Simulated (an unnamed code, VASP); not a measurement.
# Cross-check of CuF2 (CuF2 monolayer) between VASP and the unnamed code, part 2 of 2

One calculation is typed for both programs; each brings its own data sets. How far apart do they land? The cell is taken from a series of runs on this material, whose earlier steps may have relaxed, scaled, displaced or heated it; both programs get it as it stands.

VASP 6.6.1 and the unnamed code.

So far: The structure; the unnamed code: single point, r2SCAN, DFT+U.

## Step 3: VASP: single point, r2SCAN, DFT+U

Level of this step: r2SCAN, DFT+U (Cu d 3.9 eV), spin-polarised from a ferrimagnetic start; plane waves and PAW (Cu, F) (VASP).

The same cell, functional, mesh and smearing now go to VASP, with its own data sets.

Lines of VASP's logs that name or quote its potential files are left out.

Input file INCAR:

```
SYSTEM = CuF2
PREC = Accurate
ENCUT = 580
EDIFF = 1E-06
NELM = 200
ISMEAR = -1
SIGMA = 0.03
LREAL = .FALSE.
ALGO = Normal
METAGGA = R2SCAN
LASPH = .TRUE.
NBANDS = 52
ISPIN = 2
MAGMOM = 0.81 0.81 -0.8 0.08 0.08 -0.07 0.07 0 0
LDAU = .TRUE.
LDAUTYPE = 2
LDAUL = 2 -1
LDAUU = 3.9 0
LDAUJ = 0 0
LDAUPRINT = 1
LMAXMIX = 4
LORBIT = 11
LWAVE = .FALSE.
LCHARG = .FALSE.
ISIF = 2
GGA_COMPAT = .FALSE.
LMIXTAU = .TRUE.
KPAR = 2
```

Input file POSCAR:

```
CuF2
1.0
    3.8447819400      0.0000000000      0.0000000000
    0.0000000000     11.1983940000      0.0000000000
    0.0000000000      0.0000000000     15.0000000000
Cu F
3 6
Direct
    0.0000000000      0.0000000000      0.5000000000
    0.0000000000      0.3333333333      0.5000000000
    0.0000000000      0.6666666667      0.5000000000
    0.5000000000      0.0000000000      0.5000000000
    0.5000000000      0.3333333333      0.5000000000
    0.5000000000      0.6666666667      0.5000000000
    0.0000000000      0.1666666667      0.5000000000
    0.0000000000      0.5000000000      0.5000000000
    0.0000000000      0.8333333333      0.5000000000
```

Input file KPOINTS:

```
Automatic mesh
0
Gamma
7 3 1
0 0 0
```

PAW data sets: Cu and F (PBE family, release 64).

On the command line:

```
$ mpirun -np 2 vasp_std
```

Numbers of over 12 decimals in the logs are rounded to 6 here.

Output:

```text
[banner, memory and clock lines left out]
running    2 mpi-ranks, on    1 nodes
 distrk:  each k-point on    1 cores,    2 groups
 distr:  one band on    1 cores,    1 groups

 POSCAR found type information on POSCAR CuF
 POSCAR found :  2 types and       9 ions
|                                                                             |
|               ----> ADVICE to this user running VASP <----                  |
|                                                                             |
|     You enforced a specific xc type in the INCAR file but a different       |
|     [... a line on the potential file left out ...]
|     I HOPE YOU KNOW WHAT YOU ARE DOING!                                     |
|                                                                             |

 LDA part: xc-table for (None), standard interpolation
 POSCAR, INCAR and KPOINTS ok, starting setup
 FFT: planning ... GRIDC
 FFT: planning ... GRID_SOFT
 FFT: planning ... GRID
 WAVECAR not read
 entering main loop
       N       E                     dE             d eps       ncg     rms          rms(c)
DAV:   1     0.837311317616E+03    0.83731E+03   -0.29588E+04  1672   0.127E+03
DAV:   2     0.103703309270E+03   -0.73361E+03   -0.65451E+03  2028   0.322E+02
DAV:   3    -0.768708375012E+02   -0.18057E+03   -0.17746E+03  2256   0.189E+02
DAV:   4    -0.881708223769E+02   -0.11300E+02   -0.11275E+02  2264   0.647E+01
DAV:   5    -0.883500423563E+02   -0.17922E+00   -0.17910E+00  2352   0.842E+00    0.182E+01
DAV:   6    -0.728299339511E+02    0.15520E+02   -0.55893E+01  2624   0.108E+02    0.643E+00
DAV:   7    -0.656465398428E+02    0.71834E+01   -0.82781E+00  2572   0.283E+01    0.470E+00
DAV:   8    -0.690996606146E+02   -0.34531E+01   -0.15180E+00  2368   0.255E+01    0.276E+00
DAV:   9    -0.643134394017E+02    0.47862E+01   -0.13508E+00  2388   0.183E+01    0.152E+00
DAV:  10    -0.644955868592E+02   -0.18215E+00   -0.40934E-01  2228   0.634E+00    0.587E-01
DAV:  11    -0.641818232173E+02    0.31376E+00   -0.82717E-02  1940   0.227E+00    0.237E-01
DAV:  12    -0.637600347442E+02    0.42179E+00   -0.72786E-02  2080   0.245E+00    0.154E-01
DAV:  13    -0.634431414296E+02    0.31689E+00   -0.51214E-02  1752   0.173E+00    0.119E-01
DAV:  14    -0.632970284971E+02    0.14611E+00   -0.13649E-01  1752   0.257E+00    0.158E-01
[...]
DAV:  28    -0.632723534216E+02   -0.15005E-02   -0.30362E-04  1664   0.137E-01    0.420E-03
DAV:  29    -0.632725294513E+02   -0.17603E-03   -0.19576E-05  1736   0.406E-02    0.330E-03
DAV:  30    -0.632735514985E+02   -0.10220E-02   -0.16588E-04  1664   0.928E-02    0.213E-03
DAV:  31    -0.632737604251E+02   -0.20893E-03   -0.35065E-05  1688   0.483E-02    0.175E-03
DAV:  32    -0.632738807531E+02   -0.12033E-03   -0.16534E-05  1624   0.341E-02    0.123E-03
DAV:  33    -0.632739455378E+02   -0.64785E-04   -0.22997E-05  1688   0.387E-02    0.102E-03
DAV:  34    -0.632739433682E+02    0.21696E-05   -0.10638E-05  1552   0.279E-02    0.714E-04
DAV:  35    -0.632739437727E+02   -0.40452E-06   -0.22469E-06  1408   0.125E-02
   1 F= -.63273944E+02 E0= -.63273944E+02  d E =-.822391E-11  mag=     1.0000
```

From OUTCAR (step 3):

```text
ion  position               nearest neighbor table
   1  0.000  0.000  0.500-   7 1.87   9 1.87   4 1.92   4 1.92
   2  0.000  0.333  0.500-   7 1.87   8 1.87   5 1.92   5 1.92
   3  0.000  0.667  0.500-   9 1.87   8 1.87   6 1.92   6 1.92
   4  0.500  0.000  0.500-   1 1.92   1 1.92
   5  0.500  0.333  0.500-   2 1.92   2 1.92
   6  0.500  0.667  0.500-   3 1.92   3 1.92
   7  0.000  0.167  0.500-   2 1.87   1 1.87
   8  0.000  0.500  0.500-   2 1.87   3 1.87
   9  0.000  0.833  0.500-   3 1.87   1 1.87

  LATTYP: Found a simple orthorhombic cell.
 ALAT       =     3.8447819400
 B/A-ratio  =     2.9126213592
 C/A-ratio  =     3.9013916092

 Subroutine GETGRP returns: Found  8 space group operations
 (whereof  8 operations were pure point group operations)

The static configuration has the point symmetry D_2h.

 Found      8 irreducible k-points:

   k-points           NKPTS =      8   k-points in BZ     NKDIM =      8   number of bands    NBANDS=     52

   dimension x,y,z NGX =    30 NGY =   90 NGZ =  120
   dimension x,y,z NGXF=    60 NGYF=  180 NGZF=  240

   ENCUT  =  580.0 eV  42.63 Ry    6.53 a.u.   7.55 21.99 29.46*2*pi/ulx,y,z

   NELECT =      75.0000    total number of electrons

 k-points in reciprocal lattice and weights: Automatic mesh
   0.00000000  0.00000000  0.00000000       0.048
   0.14285714  0.00000000  0.00000000       0.095
   0.28571429  0.00000000  0.00000000       0.095
   0.42857143  0.00000000  0.00000000       0.095
   0.00000000  0.33333333  0.00000000       0.095
   0.14285714  0.33333333  0.00000000       0.190
   0.28571429  0.33333333  0.00000000       0.190
   0.42857143  0.33333333  0.00000000       0.190

atom =   1  type =  1  l = 2

 onsite density matrix

spin component  1

  0.9872  0.0000  0.0000  0.0000  0.0000
  0.0000  0.9812  0.0000  0.0000  0.0000
  0.0000  0.0000  0.9684  0.0000  0.0009
  0.0000  0.0000  0.0000  0.9796  0.0000
  0.0000  0.0000  0.0009  0.0000  1.0285

spin component  2

  0.9871  0.0000  0.0000  0.0000  0.0000
  0.0000  0.9800  0.0000  0.0000  0.0000
  0.0000  0.0000  0.9602  0.0000 -0.0210
  0.0000  0.0000  0.0000  0.9783  0.0000
  0.0000  0.0000 -0.0210  0.0000  0.1975

 occupancies and eigenvectors

  o =  0.1969  v =  0.0000  0.0000  0.0000  0.0000  0.0000  0.0000  0.0000 -0.0275  0.0000 -0.9996      0.0000  0.0000  0.0000  0.0000  0.0000  0.0000  0.0000  0.0000  0.0000  0.0000
  o =  0.9608  v =  0.0000  0.0000  0.0000  0.0000  0.0000  0.0000  0.0000  0.9996  0.0000 -0.0275      0.0000  0.0000  0.0000  0.0000  0.0000  0.0000  0.0000  0.0000  0.0000  0.0000
  o =  0.9684  v =  0.0000  0.0000  0.9999 -0.0000 -0.0156  0.0000  0.0000  0.0000  0.0000  0.0000      0.0000  0.0000  0.0000  0.0000  0.0000  0.0000  0.0000  0.0000  0.0000  0.0000
  o =  0.9783  v =  0.0000  0.0000  0.0000  0.0000  0.0000  0.0000  0.0000 -0.0000  1.0000  0.0000      0.0000  0.0000  0.0000  0.0000  0.0000  0.0000  0.0000  0.0000  0.0000  0.0000
  o =  0.9796  v =  0.0000  0.0000  0.0000  1.0000  0.0000  0.0000  0.0000  0.0000  0.0000  0.0000      0.0000  0.0000  0.0000  0.0000  0.0000  0.0000  0.0000  0.0000  0.0000  0.0000
  o =  0.9800  v =  0.0000  0.0000  0.0000  0.0000  0.0000  0.0000  1.0000  0.0000  0.0000  0.0000      0.0000  0.0000  0.0000  0.0000  0.0000  0.0000  0.0000  0.0000  0.0000  0.0000
  o =  0.9812  v =  0.0000  1.0000  0.0000  0.0000  0.0000  0.0000  0.0000  0.0000  0.0000  0.0000      0.0000  0.0000  0.0000  0.0000  0.0000  0.0000  0.0000  0.0000  0.0000  0.0000
  o =  0.9871  v =  0.0000  0.0000  0.0000  0.0000  0.0000  1.0000  0.0000  0.0000  0.0000  0.0000      0.0000  0.0000  0.0000  0.0000  0.0000  0.0000  0.0000  0.0000  0.0000  0.0000
  o =  0.9872  v =  1.0000  0.0000  0.0000  0.0000  0.0000  0.0000  0.0000  0.0000  0.0000  0.0000      0.0000  0.0000  0.0000  0.0000  0.0000  0.0000  0.0000  0.0000  0.0000  0.0000
  o =  1.0285  v =  0.0000  0.0000  0.0156 -0.0000  0.9999  0.0000  0.0000  0.0000  0.0000  0.0000      0.0000  0.0000  0.0000  0.0000  0.0000  0.0000  0.0000  0.0000  0.0000  0.0000

atom =   2  type =  1  l = 2

 onsite density matrix

spin component  1

spin component  2

 occupancies and eigenvectors

  o =  0.1969  v =  0.0000  0.0000  0.0000  0.0000  0.0000  0.0000  0.0000 -0.0275  0.0000 -0.9996      0.0000  0.0000  0.0000  0.0000  0.0000  0.0000  0.0000  0.0000  0.0000  0.0000
  o =  0.9608  v =  0.0000  0.0000  0.0000  0.0000  0.0000  0.0000  0.0000 -0.9996  0.0000  0.0275      0.0000  0.0000  0.0000  0.0000  0.0000  0.0000  0.0000  0.0000  0.0000  0.0000
[...]
o =  0.9796  v =  0.0000  0.0000  0.0000  0.0000  0.0000  0.0000  0.0000  0.0000 -1.0000  0.0000      0.0000  0.0000  0.0000  0.0000  0.0000  0.0000  0.0000  0.0000  0.0000  0.0000
  o =  0.9799  v =  0.0000  1.0000  0.0000  0.0000  0.0000  0.0000  0.0000  0.0000  0.0000  0.0000      0.0000  0.0000  0.0000  0.0000  0.0000  0.0000  0.0000  0.0000  0.0000  0.0000
  o =  0.9812  v =  0.0000  0.0000  0.0000  0.0000  0.0000  0.0000  1.0000  0.0000  0.0000  0.0000      0.0000  0.0000  0.0000  0.0000  0.0000  0.0000  0.0000  0.0000  0.0000  0.0000
  o =  0.9870  v =  1.0000  0.0000  0.0000  0.0000  0.0000  0.0000  0.0000  0.0000  0.0000  0.0000      0.0000  0.0000  0.0000  0.0000  0.0000  0.0000  0.0000  0.0000  0.0000  0.0000
  o =  0.9872  v =  0.0000  0.0000  0.0000  0.0000  0.0000  1.0000  0.0000  0.0000  0.0000  0.0000      0.0000  0.0000  0.0000  0.0000  0.0000  0.0000  0.0000  0.0000  0.0000  0.0000
  o =  1.0259  v =  0.0000  0.0000  0.0000  0.0000  0.0000  0.0000  0.0000 -0.0120  0.0000 -0.9999      0.0000  0.0000  0.0000  0.0000  0.0000  0.0000  0.0000  0.0000  0.0000  0.0000

 average (electrostatic) potential at core
       1 -81.8286       2 -81.8286       3 -81.8185       4 -87.2024       5 -87.2024
       6 -87.2319       7 -87.5367       8 -87.6200       9 -87.6200

 E-fermi :  -5.6899

 spin component 1
 k-point     1 :       0.0000    0.0000    0.0000
  band No.  band energies     occupation
    ...
     34      -7.5641      1.00000
     35      -7.4835      1.00000
     36      -7.4579      1.00000
     37      -7.4544      1.00000
     38      -7.4213      1.00000
     39      -3.6081      0.00000
     40      -0.9272      0.00000
     41       0.7138      0.00000
     42       0.8320      0.00000
     43       0.9693      0.00000
    ...

 k-point     2 :       0.1429    0.0000    0.0000
  band No.  band energies     occupation
    ...
     34      -7.5330      1.00000
     35      -7.4311      1.00000
     36      -7.4163      1.00000
     37      -7.4129      1.00000
     38      -7.2746      1.00000
     39      -3.2993      0.00000
     40      -0.5955      0.00000
     41       0.9396      0.00000
     42       1.0360      0.00000
     43       1.1324      0.00000
    ...

 k-point     3 :       0.2857    0.0000    0.0000
  band No.  band energies     occupation
    ...
     34      -7.3982      1.00000
     35      -7.3168      1.00000
     36      -7.3105      1.00000
     37      -7.2329      1.00000
     38      -6.7728      1.00000
     39      -2.7268      0.00000
     40       0.2841      0.00000
     41       1.5993      0.00000
     42       1.5996      0.00000
     43       1.6627      0.00000
    ...

 k-point     4 :       0.4286    0.0000    0.0000
  band No.  band energies     occupation
    ...
     34      -7.2270      1.00000
     35      -7.0782      1.00000
     36      -7.0765      1.00000
     37      -7.0686      1.00000
     38      -6.3774      1.00000
     39      -2.3605      0.00000
     40       1.3574      0.00000
     41       2.2303      0.00000
     42       2.5239      0.00000
     43       2.5922      0.00000
    ...

 k-point     5 :       0.0000    0.3333    0.0000
  band No.  band energies     occupation
    ...
     34      -7.6653      1.00000
     35      -7.5649      1.00000
     36      -7.5328      1.00000
     37      -7.3863      1.00000
     38      -7.3450      1.00000
     39      -3.6043      0.00000
     40      -0.7062      0.00000
     41      -0.0915      0.00000
     42       1.0744      0.00000
     43       1.3830      0.00000
    ...

 k-point     6 :       0.1429    0.3333    0.0000
  band No.  band energies     occupation
    ...
     34      -7.6154      1.00000
     35      -7.4290      1.00000
     36      -7.3633      1.00000
     37      -7.3420      1.00000
     38      -7.3142      1.00000
     39      -3.2963      0.00000
     40      -0.3986      0.00000
     41       0.1648      0.00000
     42       1.2346      0.00000
     43       1.5328      0.00000
    ...

  Total       -7.9396380     -2.1203753     -0.2587530      0.0000000      0.0000000      0.0000000
  in kB      -19.6966592     -5.2602283     -0.6419146      0.0000000      0.0000000      0.0000000
  external PRESSURE =      -8.5329340 kB  Pullay stress =       0.0000000 kB

  energy-cutoff  :      580.00
  volume of cell :      645.83
      direct lattice vectors                 reciprocal lattice vectors
     3.844781940  0.000000000  0.000000000     0.260092774  0.000000000  0.000000000
     0.000000000 11.198394000  0.000000000     0.000000000  0.089298519  0.000000000
     0.000000000  0.000000000 15.000000000     0.000000000  0.000000000  0.066666667

 POSITION                                       TOTAL-FORCE (eV/Angst)
 -----------------------------------------------------------------------------------
      0.00000      0.00000      7.50000         0.000000     -0.048700      0.000000
      0.00000      3.73280      7.50000         0.000000      0.048700      0.000000
      0.00000      7.46560      7.50000         0.000000      0.000000      0.000000
      1.92239      0.00000      7.50000         0.000000     -0.018602      0.000000
      1.92239      3.73280      7.50000         0.000000      0.018602      0.000000
      1.92239      7.46560      7.50000         0.000000      0.000000      0.000000
      0.00000      1.86640      7.50000         0.000000     -0.000000      0.000000
      0.00000      5.59920      7.50000         0.000000     -0.013750      0.000000
      0.00000      9.33199      7.50000         0.000000      0.013750      0.000000
 -----------------------------------------------------------------------------------
    total drift:                                0.000000     -0.000002      0.000000

  FREE ENERGIE OF THE ION-ELECTRON SYSTEM (eV)
  ---------------------------------------------------
  free  energy   TOTEN  =       -63.2739437727 eV

  energy  without entropy=      -63.2739437727  energy(sigma->0) =      -63.27394377

 total charge
# of ion       s       p       d       tot
------------------------------------------
    1        0.303   0.337   9.030   9.670
    2        0.303   0.337   9.030   9.670
    3        0.302   0.336   9.034   9.673
    4        1.729   4.388   0.000   6.117
    5        1.729   4.388   0.000   6.117
    6        1.729   4.388   0.000   6.116
    7        1.729   4.407   0.000   6.137
    8        1.730   4.403   0.000   6.133
    9        1.730   4.403   0.000   6.133
--------------------------------------------------
tot         11.284  27.387  27.094  65.765

 magnetization (x)
# of ion       s       p       d       tot
------------------------------------------
    1        0.002   0.004   0.842   0.849
    2        0.002   0.004   0.842   0.849
    3        0.002  -0.000  -0.833  -0.830
    4        0.005   0.066   0.000   0.071
    5        0.005   0.066   0.000   0.071
    6       -0.005  -0.063   0.000  -0.068
    7        0.005   0.060   0.000   0.066
    8        0.000   0.001   0.000   0.001
    9        0.000   0.001   0.000   0.001
--------------------------------------------------
tot          0.017   0.139   0.852   1.008

[... 6 further parts left out ...]
```

## Step 4: Comparison

Known differences besides the potentials themselves: VASP starts from the moments at which the unnamed code ended; U acts on the PAW sphere in VASP and on atomic orbitals in the unnamed code, so only states and trends compare; VASP keeps PBE cores, the unnamed code makes them for the functional; the data sets hold 99 valence electrons in the unnamed code (on its default PAW (the set named soft_2) files) and 75 in VASP; the cutoff is 500 eV in the unnamed code and 580 eV in VASP; site moments are counted in spheres of each program's own size. Total energies have different zeros and are not compared.

Both answers:

| quantity | unnamed code | VASP | difference |
| --- | --- | --- | --- |
| gap on the k mesh (eV) | 2.255 | 2.616 | -0.361 |
| total moment (μB) | 1.00 | 1.00 | 0.00 |
| moment on Cu1 (μB) | 0.81 | 0.85 | -0.04 |
| moment on Cu2 (μB) | 0.81 | 0.85 | -0.04 |
| moment on Cu3 (μB) | -0.80 | -0.83 | +0.03 |
| moment on F4 (μB) | 0.08 | 0.07 | +0.01 |
| moment on F5 (μB) | 0.08 | 0.07 | +0.01 |
| moment on F6 (μB) | -0.07 | -0.07 | -0.01 |
| moment on F7 (μB) | 0.07 | 0.07 | +0.01 |

A gap on the mesh is an upper bound, since the band edges may lie between its points. Where the cell holds vacuum, a pressure given here is an average over it and none of the material.

## Step 5: Further runs

Further runs change the set-up of one program: the unnamed code's method, potentials or start, or VASP's data sets, cutoff or form of LDA. The table gives the unnamed code less VASP for each quantity, since a change that brings one quantity closer may part another.

| run | gap on the k mesh (eV) | total moment (μB) |
| --- | --- | --- |
| as above | -0.36 | 0 |
| VASP with the data sets Cu_sv_GW and F and a cutoff of 670 eV | -0.66 | 0 |

## Step 6: Outcome

```yaml
difference_in_gap_on_the_k_mesh_single_point_r2scan_dft_u: -0.36 eV
```

**Reading.** The difference in gap on the k mesh is -0.36 eV (single point, r2SCAN, DFT+U). The data sets hold unlike numbers of valence electrons (99 in the unnamed code and 75 in VASP), so part of the differences may come from the potentials. Single point, r2SCAN, DFT+U, VASP with the data sets Cu_sv_GW and F and a cutoff of 670 eV: the difference in gap on the k mesh goes from -0.36 to -0.66 eV. How closely two codes agree says nothing of how well the functional describes the real material.

[Lines on the potential files, build, host, timing and source positions are cut from VASP's logs without a mark.]

[Logs are printed without paths, hosts, clocks, repeated set-up lines and the standing remarks that a program may print on its own settings, such as how far it seeks lower states.]

[Hosts, paths, dates, database ids (printed as entryN), source tags and the programs' standing remarks are cut or masked in the printed files.]

[VASP runs that did not converge can be left out without a line of their own.]
